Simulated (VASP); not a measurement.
# BaCuGe (P-6m2) in VASP: notebook

BaCuGe is run at these levels: PBEsol; tasks: single point.

All numbers are computed with VASP 6.6.1; they aren't measurements. Logs are shortened: lines on timing, memory, paths and dates and some standing lists are left out, and cuts for length are marked.

## (1) The cell of the first run

Symmetry: P-6m2, No. 187, hexagonal system. The conventional cell has a = 4.262 Å, b = 4.262 Å, c = 5.079 Å, α = 90.00°, β = 90.00°, γ = 120.00°. Within 4.6 Å of Ba (site symmetry -6m2) lie 6 Cu at 3.54 Å and 6 Ge at 3.54 Å and 6 Ba at 4.26 Å. Cu (site symmetry -6m2) has 3 Ge at 2.46 Å within 3.2 Å. Ge (site symmetry -6m2) has 3 Cu at 2.46 Å within 3.2 Å.

## (2) Single point, PBEsol

File INCAR:

```
PREC     = Accurate       # precision mode
ENCUT    = 520            # plane-wave cutoff, eV
EDIFF    = 1E-7           # SCF threshold, eV
ISMEAR   = -1             # smearing method
SIGMA    = 0.15           # smearing width, eV
LREAL    = F              # projectors in reciprocal space
LASPH    = T              # aspherical terms in the spheres
NELM     = 100            # most SCF steps
ALGO     = Normal         # electronic algorithm
ISIF     = 2              # what is computed and relaxed
LWAVE    = F              # write WAVECAR
LCHARG   = F              # write CHGCAR
GGA      = PS             # functional
NBANDS   = 24             # bands
```

File KPOINTS:

```
regular mesh
0
Gamma
  8 8 6
```

File POSCAR:

```
BaCuGe
1.0
    4.2623626715      0.0000000000      0.0000000000
   -2.1311813358      3.6913156746      0.0000000000
    0.0000000000      0.0000000000      5.0789148811
Ba Cu Ge
1 1 1
Direct
    0.0000000000      0.0000000000      0.0000000000
    0.3333333333      0.6666666667      0.5000000000
    0.6666666667      0.3333333333      0.5000000000
```

Potentials or basis: VASP PAW PBE potentials, release 64 (Ba_sv, Cu, Ge_d).

The run is started by

```sh
$ cat potpaw_PBE.64/Ba_sv/POTCAR potpaw_PBE.64/Cu/POTCAR potpaw_PBE.64/Ge_d/POTCAR > POTCAR
$ mpirun -np 1 vasp_std > vasp.out
```

OUTCAR:

```text
PREC = Accurate
   ENCUT = 520
   EDIFF = 1E-7
   ISMEAR = -1
   LREAL = F
   LASPH = T
   NELM = 100
   ISIF = 2
   GGA = PS

 ion  position               nearest neighbor table
   1  0.000  0.000  0.000-   2 3.54   3 3.54   2 3.54   3 3.54   3 3.54   3 3.54   2 3.54   2 3.54
                             3 3.54   3 3.54   2 3.54   2 3.54
   2  0.333  0.667  0.500-   3 2.46   3 2.46   3 2.46   1 3.54   1 3.54   1 3.54   1 3.54   1 3.54
                             1 3.54
   3  0.667  0.333  0.500-   2 2.46   2 2.46   2 2.46   1 3.54   1 3.54   1 3.54   1 3.54   1 3.54
                             1 3.54

  LATTYP: Found a hexagonal cell.
 ALAT       =     4.2623626715
 C/A-ratio  =     1.1915726728

  Lattice vectors:

 A1 = (   4.2623626715,   0.0000000000,   0.0000000000)
 A2 = (  -2.1311813358,   3.6913156746,   0.0000000000)
 A3 = (   0.0000000000,   0.0000000000,   5.0789148811)

Analysis of symmetry for initial positions (statically):
=====================================================================
 Subroutine PRICEL returns:
 Original cell was already a primitive cell.

 Routine SETGRP: Setting up the symmetry group for a
 hexagonal supercell.

 Subroutine GETGRP returns: Found 12 space group operations
 (whereof 12 operations were pure point group operations)
 out of a pool of 24 trial point group operations.

The static configuration has the point symmetry D_3h.

Analysis of symmetry for dynamics (positions and initial velocities):
=====================================================================
 Subroutine PRICEL returns:
 Original cell was already a primitive cell.

 Routine SETGRP: Setting up the symmetry group for a
 hexagonal supercell.

 Subroutine GETGRP returns: Found 12 space group operations
 (whereof 12 operations were pure point group operations)
 out of a pool of 24 trial point group operations.

The dynamic configuration has the point symmetry D_3h.

 Subroutine INISYM returns: Found 12 space group operations
 (whereof 12 operations are pure point group operations),
 and found     1 'primitive' translations

----------------------------------------------------------------------------------------

                                     Primitive cell

  volume of cell :      79.9103

  direct lattice vectors                    reciprocal lattice vectors
     4.262362672  0.000000000  0.000000000     0.234611664  0.135453059  0.000000000
    -2.131181336  3.691315675  0.000000000     0.000000000  0.270906118  0.000000000
     0.000000000  0.000000000  5.078914881     0.000000000  0.000000000  0.196892451

  length of vectors
     4.262362672  4.262363815  5.078914881     0.270906191  0.270906118  0.196892451

  position of ions in fractional coordinates (direct lattice)
     0.000000000  0.000000000  0.000000000
     0.333333333  0.666666667  0.500000000
     0.666666667  0.333333333  0.500000000

  ion indices of the primitive-cell ions
   primitive index   ion index
                 1           1
                 2           2
                 3           3

----------------------------------------------------------------------------------------

 KPOINTS: regular mesh

Automatic generation of k-mesh.
 Grid dimensions read from file:
 generate k-points for:    8    8    6

 Generating k-lattice:

  Cartesian coordinates                     Fractional coordinates (reciprocal lattice)
     0.029326458  0.016931632  0.000000000     0.125000000  0.000000000  0.000000000
     0.000000000  0.033863265  0.000000000     0.000000000  0.125000000  0.000000000
     0.000000000  0.000000000  0.032815409     0.000000000  0.000000000  0.166666667

  Length of vectors
     0.033863274  0.033863265  0.032815409

  Shift w.r.t. Gamma in fractional coordinates (k-lattice)
     0.000000000  0.000000000  0.000000000

 Subroutine IBZKPT returns following result:
 ===========================================

 Found     40 irreducible k-points:

 Following reciprocal coordinates:
            Coordinates               Weight
  0.000000  0.000000  0.000000      1.000000
  0.125000 -0.000000  0.000000      6.000000
  0.250000 -0.000000  0.000000      6.000000
  0.375000 -0.000000  0.000000      6.000000
  0.500000 -0.000000  0.000000      3.000000
  0.125000  0.125000  0.000000      6.000000
[... 16 lines left out ...]
  0.250000 -0.000000  0.333333     12.000000
  0.375000 -0.000000  0.333333     12.000000
 [... further k-points ...]
   k-points           NKPTS =     40   k-points in BZ     NKDIM =     40   number of bands    NBANDS=     24
   number of dos      NEDOS =    301   number of ions     NIONS =      3
   total plane-waves  NPLWV =  40960
   dimension x,y,z NGX =    32 NGY =   32 NGZ =   40
   dimension x,y,z NGXF=    64 NGYF=   64 NGZF=   80
   ions per type =               1   1   1
   NGX,Y,Z   is equivalent  to a cutoff of  12.48, 12.48, 13.09 a.u.
   NGXF,Y,Z  is equivalent  to a cutoff of  24.96, 24.96, 26.19 a.u.
[... 63 lines left out ...]
 Fermi energy:         3.4970972664

 k-point     1 :       0.0000    0.0000    0.0000
  band No.  band energies     occupation
      1     -24.2067      2.00000
      2     -20.1192      2.00000
      3     -20.1192      2.00000
      4     -20.1012      2.00000
      5     -20.0978      2.00000
      6     -20.0978      2.00000
[... 16 lines left out ...]
     23       8.0826      0.00000
     24       8.0826      0.00000

 k-point     2 :       0.1250   -0.0000    0.0000
  band No.  band energies     occupation
      1     -24.1988      2.00000
      2     -20.1194      2.00000
      3     -20.1189      2.00000
      4     -20.1009      2.00000
      5     -20.0980      2.00000
      6     -20.0979      2.00000
[... 16 lines left out ...]
     23       7.9562      0.00000
     24       8.2031      0.00000

 k-point     3 :       0.2500   -0.0000    0.0000
  band No.  band energies     occupation
      1     -24.1798      2.00000
      2     -20.1200      2.00000
      3     -20.1181      2.00000
      4     -20.1002      2.00000
      5     -20.0985      2.00000
      6     -20.0980      2.00000
[... 16 lines left out ...]
     23       7.7714      0.00000
     24       7.9017      0.00000

 k-point     4 :       0.3750   -0.0000    0.0000
  band No.  band energies     occupation
      1     -24.1606      2.00000
      2     -20.1206      2.00000
      3     -20.1174      2.00000
      4     -20.0994      2.00000
      5     -20.0990      2.00000
      6     -20.0982      2.00000
[... 16 lines left out ...]
     23       7.8706      0.00000
     24       8.7353      0.00000

 k-point     5 :       0.5000   -0.0000    0.0000
  band No.  band energies     occupation
      1     -24.1526      2.00000
      2     -20.1208      2.00000
      3     -20.1170      2.00000
      4     -20.0992      2.00000
      5     -20.0991      2.00000
      6     -20.0982      2.00000
[... 16 lines left out ...]
     23       8.7136      0.00000
     24       9.3560      0.00000

 k-point     6 :       0.1250    0.1250    0.0000
  band No.  band energies     occupation
      1     -24.1854      2.00000
      2     -20.1197      2.00000
      3     -20.1184      2.00000
      4     -20.1004      2.00000
      5     -20.0983      2.00000
      6     -20.0980      2.00000
[... 16 lines left out ...]
     23       8.1862      0.00000
     24       8.6370      0.00000
[... 379 lines left out ...]
 k-point    21 :       0.0000    0.0000    0.3333
  band No.  band energies     occupation
      1     -24.2035      2.00000
      2     -20.1192      2.00000
      3     -20.1192      2.00000
      4     -20.1011      2.00000
      5     -20.0979      2.00000
      6     -20.0979      2.00000
[... 16 lines left out ...]
     23       7.1996      0.00000
     24       7.1996      0.00000

 k-point    22 :       0.1250   -0.0000    0.3333
  band No.  band energies     occupation
      1     -24.1958      2.00000
      2     -20.1194      2.00000
      3     -20.1189      2.00000
      4     -20.1007      2.00000
      5     -20.0980      2.00000
      6     -20.0980      2.00000
[... 16 lines left out ...]
     23       7.9456      0.00000
     24       8.1871      0.00000

 k-point    23 :       0.2500   -0.0000    0.3333
  band No.  band energies     occupation
      1     -24.1771      2.00000
      2     -20.1201      2.00000
      3     -20.1181      2.00000
      4     -20.1000      2.00000
      5     -20.0982      2.00000
      6     -20.0981      2.00000
[... 16 lines left out ...]
     23       8.9248      0.00000
     24       8.9661      0.00000

 k-point    24 :       0.3750   -0.0000    0.3333
  band No.  band energies     occupation
      1     -24.1583      2.00000
      2     -20.1207      2.00000
      3     -20.1173      2.00000
      4     -20.0992      2.00000
      5     -20.0983      2.00000
      6     -20.0983      2.00000
[... 16 lines left out ...]
     23       8.8634      0.00000
     24       9.3944      0.00000

 [... further k-points ...]

------------------------ aborting loop because EDIFF is reached ----------------------------------------

  FORCE on cell =-STRESS in cart. coord.  units (eV):
  Direction    XX          YY          ZZ          XY          YZ          ZX
  --------------------------------------------------------------------------------------
  -------------------------------------------------------------------------------------
  Total       -1.0350406     -1.0350414     -1.5417038      0.0000000     -0.0000000      0.0000000
  in kB      -20.7522627    -20.7522775    -30.9107112      0.0000000     -0.0000000      0.0000000
  external PRESSURE =     -24.1384172 kB  Pullay stress =       0.0000000 kB

 VOLUME and BASIS-vectors are now :
 -----------------------------------------------------------------------------
  energy-cutoff  :      520.00
  volume of cell :       79.91
      direct lattice vectors                 reciprocal lattice vectors
     4.262362672  0.000000000  0.000000000     0.234611664  0.135453059  0.000000000
    -2.131181336  3.691315675  0.000000000     0.000000000  0.270906118  0.000000000
     0.000000000  0.000000000  5.078914881     0.000000000  0.000000000  0.196892451

 POSITION                                       TOTAL-FORCE (eV/Angst)
 -----------------------------------------------------------------------------------
      0.00000      0.00000      0.00000         0.000000      0.000000      0.000000
     -0.00000      2.46088      2.53946        -0.000000      0.000000      0.000000
      2.13118      1.23044      2.53946        -0.000000     -0.000000      0.000000
 -----------------------------------------------------------------------------------
    total drift:                               -0.000000      0.000008     -0.000000

  FREE ENERGIE OF THE ION-ELECTRON SYSTEM (eV)
  ---------------------------------------------------
  free  energy   TOTEN  =       -12.4693298319 eV

  energy  without entropy=      -12.3391097286  energy(sigma->0) =      -12.40421978
```

Run time: 90 s. Hardware: 1 thread of Intel Xeon 8259CL, shared host; peak memory 0.26 GiB.

What came out:

* Free energy: -12.4693 eV
* Pressure: -2.4 GPa
* Band gap on the k mesh: zero (an odd number of electrons rules out a gap without spin polarisation)

Levels at points of the mesh, in eV from the Fermi level:
| k point | band 15 | band 16 | band 17 | band 18 | band 19 | band 20 | band 21 | band 22 |
| --- | --- | --- | --- | --- | --- | --- | --- | --- |
| (0.00, 0.00, 0.00) | -2.66 | -0.30 | 0.43 | 0.97 | 0.97 | 2.26 | 4.41 | 4.41 |
| (0.50, 0.00, 0.00) | -2.70 | -2.60 | -0.59 | 0.08 | 0.74 | 3.19 | 3.74 | 3.90 |
| (0.00, 0.00, 0.50) | -2.67 | -2.56 | 1.82 | 1.82 | 2.58 | 2.76 | 2.76 | 3.25 |
| (0.50, 0.00, 0.50) | -2.64 | -2.57 | -0.68 | -0.61 | 0.78 | 3.43 | 4.24 | 5.29 |

Caveat: the PAW data sets were made with another functional, which shifts forces and pressure a little; spin-orbit coupling is left out, which moves the levels of the heavy elements.

## (3) Single point, PBEsol

This run uses another cell than the first one, of 27.16 Å³/atom.

File INCAR:

```
SYSTEM = BaCuGe
PREC     = Accurate       ! precision mode
ENCUT    = 520            ! plane-wave cutoff, eV
EDIFF    = 1E-7           ! SCF threshold, eV
ISMEAR   = -1             ! smearing method
SIGMA    = 0.15           ! smearing width, eV
LREAL    = .FALSE.        ! projectors in reciprocal space
LASPH    = .TRUE.         ! aspherical terms in the spheres
NELM     = 60             ! most SCF steps
ALGO     = Normal         ! electronic algorithm
ISIF     = 2              ! what is computed and relaxed
LWAVE    = .FALSE.        ! write WAVECAR
LCHARG   = .FALSE.        ! write CHGCAR
GGA      = PS             ! functional
NBANDS   = 24             ! bands
```

File KPOINTS:

```
regular mesh
0
G
  8 8 6
  0 0 0
```

File POSCAR:

```
BaCuGe
1.0
    4.2900411268      0.0000000000      0.0000000000
   -2.1450205634      3.7152859286      0.0000000000
    0.0000000000      0.0000000000      5.1118957720
Ba Cu Ge
1 1 1
Direct
    0.0000000000      0.0000000000      0.0000000000
    0.3333333333      0.6666666667      0.5000000000
    0.6666666667      0.3333333333      0.5000000000
```

Potentials or basis: VASP PAW PBE potentials, release 64 (Ba_sv, Cu, Ge_d).

The run is started by

```sh
$ cat potpaw_PBE.64/Ba_sv/POTCAR potpaw_PBE.64/Cu/POTCAR potpaw_PBE.64/Ge_d/POTCAR > POTCAR
$ mpirun -np 1 vasp_std > vasp.out
```

Wall time 98 s (1 thread of Intel Xeon 8259CL, shared host); peak memory 0.26 GiB.

The run converged. Its results:

- Free energy: -12.4422 eV
- Pressure: -3.2 GPa
- Band gap on the k mesh: zero (an odd number of electrons rules out a gap without spin polarisation)

Stress tensor (GPa, compression positive):
```
-2.89  0.00  0.00
 0.00 -2.89  0.00
 0.00  0.00 -3.76
```

Levels at points of the mesh, in eV from the Fermi level:
| k point | band 16 | band 17 | band 18 | band 19 | band 20 | band 21 |
| --- | --- | --- | --- | --- | --- | --- |
| (0.00, 0.00, 0.00) | -0.31 | 0.42 | 0.97 | 0.97 | 2.16 | 4.34 |
| (0.50, 0.00, 0.00) | -2.57 | -0.56 | 0.08 | 0.75 | 3.16 | 3.64 |
| (0.00, 0.00, 0.50) | -2.52 | 1.79 | 1.79 | 2.56 | 2.73 | 2.73 |
| (0.50, 0.00, 0.50) | -2.54 | -0.65 | -0.59 | 0.74 | 3.36 | 4.18 |

Caveat: the cell stands under tension; the PAW data sets were made with another functional, which shifts forces and pressure a little; spin-orbit coupling is left out, which moves the levels of the heavy elements.

## (4) Single point, PBEsol

This run uses another cell than the first one, of 27.68 Å³/atom.

File INCAR:

```
SYSTEM = BaCuGe
ALGO     = Normal         ! electronic algorithm
EDIFF    = 1E-7           ! SCF threshold, eV
ENCUT    = 520            ! plane-wave cutoff, eV
GGA      = PS             ! functional
ISIF     = 2              ! what is computed and relaxed
ISMEAR   = -1             ! smearing method
LASPH    = .TRUE.         ! aspherical terms in the spheres
LCHARG   = .TRUE.         ! write CHGCAR
LELF     = .TRUE.         ! ELF
LREAL    = .FALSE.        ! projectors in reciprocal space
LVHAR    = .TRUE.       
LWAVE    = .FALSE.        ! write WAVECAR
NBANDS   = 24             ! bands
NELM     = 80             ! most SCF steps
PREC     = Accurate       ! precision mode
SIGMA    = 0.15           ! smearing width, eV
```

File KPOINTS:

```
k-points
0
G
  8 8 6
  0 0 0
```

File POSCAR:

```
BaCuGe
1.0
    4.3173669662      0.0000000000      0.0000000000
   -2.1586834831      3.7389508082      0.0000000000
    0.0000000000      0.0000000000      5.1444564955
Ba Cu Ge
1 1 1
Direct
    0.0000000000      0.0000000000      0.0000000000
    0.3333333333      0.6666666667      0.5000000000
    0.6666666667      0.3333333333      0.5000000000
```

The run is started by

```sh
$ cat potpaw_PBE.64/Ba_sv/POTCAR potpaw_PBE.64/Cu/POTCAR potpaw_PBE.64/Ge_d/POTCAR > POTCAR
$ mpirun -np 1 vasp_std > vasp.out
```

It took 98 s on 1 thread of Intel Xeon 8259CL, shared host; peak memory 0.25 GiB.

Results (log left out):

```yaml
Free_energy: -12.4081 eV
Pressure: -3.9 GPa
Band_gap_on_the_k_mesh: zero (an odd number of electrons rules out a gap without spin polarisation)
```

Stress tensor (GPa, compression positive):
```
-3.61  0.00  0.00
 0.00 -3.61  0.00
 0.00  0.00 -4.35
```

Levels at points of the mesh, in eV from the Fermi level:
```
           k point  band 15  band 16  band 17  band 18  band 19  band 20  band 21  band 22
(0.00, 0.00, 0.00)    -2.57    -0.32     0.41     0.96     0.96     2.07     4.27     4.27
(0.50, 0.00, 0.00)    -2.62    -2.53    -0.54     0.08     0.76     3.13     3.54     3.81
(0.00, 0.00, 0.50)    -2.58    -2.49     1.76     1.76     2.54     2.71     2.71     3.00
(0.50, 0.00, 0.50)    -2.55    -2.50    -0.63    -0.58     0.71     3.29     4.12     5.13
```

Caveat: the cell stands under tension; the PAW data sets were made with another functional, which shifts forces and pressure a little; spin-orbit coupling is left out, which moves the levels of the heavy elements.

## (5) Overview

| cell | gap on the mesh (eV) | pressure (GPa) |
| --- | --- | --- |
| a = 4.262, b = 4.262, c = 5.079 Å, angles 90.0, 90.0, 120.0°, 3 atoms | none | -2.4 |
| a = 4.290, b = 4.290, c = 5.112 Å, angles 90.0, 90.0, 120.0°, 3 atoms | none | -3.2 |
| a = 4.317, b = 4.317, c = 5.144 Å, angles 90.0, 90.0, 120.0°, 3 atoms | none | -3.9 |

Alike in all rows: task single point; level PBEsol; potentials or basis VASP PAW PBE potentials, release 64 (Ba_sv, Cu, Ge_d); no spin polarisation; k mesh 8 × 8 × 6; cutoff (eV) 520; smearing fermi-dirac 0.15 eV.

Caveats: the PAW data sets were made with another functional, which shifts forces and pressure a little; spin-orbit coupling is left out, which moves the levels of the heavy elements; the cell stands under tension (at least some runs).

Absolute energies hang on the potentials; compare differences alone.
